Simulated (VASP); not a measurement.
# P8F in VASP: further runs, part 2 of 2

VASP 6.6.1. The steps go on from the part before.

### 3 Single point, PBE+D3(BJ)

Input file INCAR:

```
SYSTEM = P8F
ALGO     = Fast           ! electronic algorithm
DIPOL    = 0.5 0.5 0.482
EDIFF    = 1E-6           ! SCF threshold, eV
ENCUT    = 520            ! plane-wave cutoff, eV
GGA      = PE             ! functional
IDIPOL   = 3            
ISIF     = 2              ! what is computed and relaxed
ISMEAR   = 0              ! smearing method
IVDW     = 12             ! dispersion correction
LASPH    = .True.         ! aspherical terms in the spheres
LCHARG   = .False.        ! write CHGCAR
LDIPOL   = .True.       
LREAL    = .False.        ! projectors in reciprocal space
LWAVE    = .False.        ! write WAVECAR
NBANDS   = 34             ! bands
NELM     = 100            ! most SCF steps
PREC     = Accurate       ! precision mode
SIGMA    = 0.1            ! smearing width, eV
```

Input file KPOINTS:

```
k-points
0
Gamma
  9 7 1
  0 0 0
```

Input file POSCAR:

```
P8F
1.0
    3.3225242949      0.0000000000      0.0000000000
    0.0000000000      4.1668621241      0.0000000000
    0.0000000000      0.0000000000     26.2641153213
P F
8 1
Direct
    0.5000000000      0.9280971978      0.3236354964
    0.0000000000      0.5719028022      0.3236354964
    0.5000000000      0.0719028022      0.4061950995
    0.0000000000      0.4280971978      0.4061950995
   -0.0013782989      0.9289361254      0.5149474360
    0.5013782989      0.5710638746      0.5149474360
    0.0000427637      0.0666694692      0.5982904395
    0.4999572363      0.4333305308      0.5982904395
    0.2500000000      0.7500000000      0.6531816044
```

Potentials or basis: VASP PAW PBE potentials, release 64 (P, F).

The run is started by

```sh
cat potpaw_PBE.64/P/POTCAR potpaw_PBE.64/F/POTCAR > POTCAR
mpirun -np 1 vasp_std > vasp.out
```

OUTCAR:

```text
SYSTEM = P8F
   EDIFF = 1E-6
   ENCUT = 520
   GGA = PE
   ISIF = 2
   ISMEAR = 0
   IVDW = 12
   LASPH = .True.
   LREAL = .False.
   NELM = 100
   PREC = Accurate
 IVDW          = 12

 ion  position               nearest neighbor table
   1  0.500  0.928  0.324-   2 2.23   2 2.23   3 2.25
   2  0.000  0.572  0.324-   1 2.23   1 2.23   4 2.25
   3  0.500  0.072  0.406-   4 2.23   4 2.23   1 2.25
   4  0.000  0.428  0.406-   3 2.23   3 2.23   2 2.25
   5  0.999  0.929  0.515-   6 2.23   6 2.24   7 2.26
   6  0.501  0.571  0.515-   5 2.23   5 2.24   8 2.26
   7  0.000  0.067  0.598-   9 2.12   8 2.26   8 2.26   5 2.26
   8  0.500  0.433  0.598-   9 2.12   7 2.26   7 2.26   6 2.26
   9  0.250  0.750  0.653-   7 2.12   8 2.12

  LATTYP: Found a simple orthorhombic cell.
 ALAT       =     3.3225242949
 B/A-ratio  =     1.2541254041
 C/A-ratio  =     7.9048678024

  Lattice vectors:

 A1 = (   3.3225242949,   0.0000000000,   0.0000000000)
 A2 = (   0.0000000000,   4.1668621241,   0.0000000000)
 A3 = (   0.0000000000,   0.0000000000,  26.2641153213)

Analysis of symmetry for initial positions (statically):
=====================================================================
 Subroutine PRICEL returns:
 Original cell was already a primitive cell.

 Routine SETGRP: Setting up the symmetry group for a
 simple orthorhombic supercell.

 Subroutine GETGRP returns: Found  2 space group operations
 (whereof  1 operations were pure point group operations)
 out of a pool of  8 trial point group operations.

The static configuration has the point symmetry C_1 .
 The point group associated with its full space group is C_2 .

Analysis of symmetry for dynamics (positions and initial velocities):
=====================================================================
 Subroutine PRICEL returns:
 Original cell was already a primitive cell.

 Routine SETGRP: Setting up the symmetry group for a
 simple orthorhombic supercell.

 Subroutine GETGRP returns: Found  2 space group operations
[... 156 lines left out ...]
   NGX = 13   NGY = 15   NGZ = 97

 dipolmoment           0.000000      0.000000     -0.232382 electrons x Angstroem

 number of electron      46.9999993 magnetization

 dipolmoment           0.000000      0.000000      0.162268 electrons x Angstroem

 Free energy of the ion-electron system (eV)
  ---------------------------------------------------
  ext. energy  EPLUGINS =         0.00000000
  ---------------------------------------------------
  free energy    TOTEN  =       -45.46187787 eV

  energy without entropy =      -45.45359250  energy(sigma->0) =      -45.45773519

 E-fermi :  -0.5937     XC(G=0):  -4.6571

 val. band max:       -0.6045457607   @ k =   0.3333  -0.2857   0.0000
 cond. band min:      -0.5868407025   @ k =   0.2222  -0.2857   0.0000
 fundamental gap:      0.0177050582
 Fermi energy:        -0.5937357416

 k-point     1 :       0.0000    0.0000    0.0000
  band No.  band energies     occupation
      1     -23.1528      2.00000
      2     -16.2095      2.00000
      3     -15.9646      2.00000
      4     -13.5863      2.00000
      5     -13.0784      2.00000
      6      -9.5726      2.00000
[... 877 lines left out ...]
     33       2.6842      0.00000
     34       3.1696      0.00000

 [... further k-points ...]

------------------------ aborting loop because EDIFF is reached ----------------------------------------

 vacuum level on the upper side and lower side of the slab       (xc-potential included)         0.991        -1.125

 Edisp (eV)   -2.73161

 E8    (eV) :    -1.0617

  FORCE on cell =-STRESS in cart. coord.  units (eV):
  Direction    XX          YY          ZZ          XY          YZ          ZX
  --------------------------------------------------------------------------------------
  -------------------------------------------------------------------------------------
  Total       0.00898    -0.00149    -0.46423    -2.46344     0.00000     0.00000
  in kB       0.03958    -0.00659    -2.04553   -10.85458     0.00000     0.00000
  external pressure =       -0.67 kB  Pullay stress =        0.00 kB

 VOLUME and BASIS-vectors are now :
 -----------------------------------------------------------------------------
  energy-cutoff  :      520.00
  volume of cell :      363.61
      direct lattice vectors                 reciprocal lattice vectors
     3.322524295  0.000000000  0.000000000     0.300975978  0.000000000  0.000000000
     0.000000000  4.166862124  0.000000000     0.000000000  0.239988742  0.000000000
     0.000000000  0.000000000 26.264115321     0.000000000  0.000000000  0.038074764

 POSITION                                       TOTAL-FORCE (eV/Angst)
 -----------------------------------------------------------------------------------
      1.66126      3.86725      8.50000         0.001010     -0.128723      0.060769
      0.00000      2.38304      8.50000        -0.001010      0.128723      0.060769
      1.66126      0.29961     10.66835        -0.006417      0.032162     -0.060629
      0.00000      1.78382     10.66835         0.006417     -0.032162     -0.060629
      3.31794      3.87075     13.52464         0.000040     -0.047654      0.034839
      1.66584      2.37954     13.52464        -0.000040      0.047654      0.034839
      0.00014      0.27780     15.71357        -0.000029      0.053290     -0.044643
      1.66112      1.80563     15.71357         0.000029     -0.053290     -0.044643
      0.83063      3.12515     17.15524         0.000000      0.000000      0.019328
 -----------------------------------------------------------------------------------
    total drift:                               -0.000000      0.000000     -0.000866

  FREE ENERGIE OF THE ION-ELECTRON SYSTEM (eV)
  ---------------------------------------------------
  free  energy   TOTEN  =       -48.1934928180 eV

  energy  without entropy=      -48.1852074537  energy(sigma->0) =      -48.18935014

 vacuum level on the upper side and lower side of the slab         6.115         3.979
```

stdout:

```text
POSCAR found type information on POSCAR P F
 POSCAR found :  2 types and       9 ions
 scaLAPACK will be used
 LDA part: xc-table for (Slater+PW92), standard interpolation
 POSCAR, INCAR and KPOINTS ok, starting setup
 FFT: planning ... GRIDC
 FFT: planning ... GRID_SOFT
 FFT: planning ... GRID
 WAVECAR not read
 entering main loop
```

It took 6.5 min on 1 thread of Intel Xeon 6975P-C (Granite Rapids), shared host; peak memory 0.59 GiB.

What came out:

* Free energy: -48.1935 eV
* Largest force: 0.142 eV/Å
* Band gap on the k mesh: none (metal or under the smearing width)
* Dispersion energy per atom: -0.304 eV

Forces in eV/Å, atoms in the order of the input:
```
P    0.001 -0.129  0.061
P   -0.001  0.129  0.061
P   -0.006  0.032 -0.061
P    0.006 -0.032 -0.061
P    0.000 -0.048  0.035
P    0.000  0.048  0.035
P    0.000  0.053 -0.045
P    0.000 -0.053 -0.045
F    0.000  0.000  0.019
```

Caveat: an odd number of electrons without spin polarisation forces a metal; a magnetic or distorted state may lie lower.
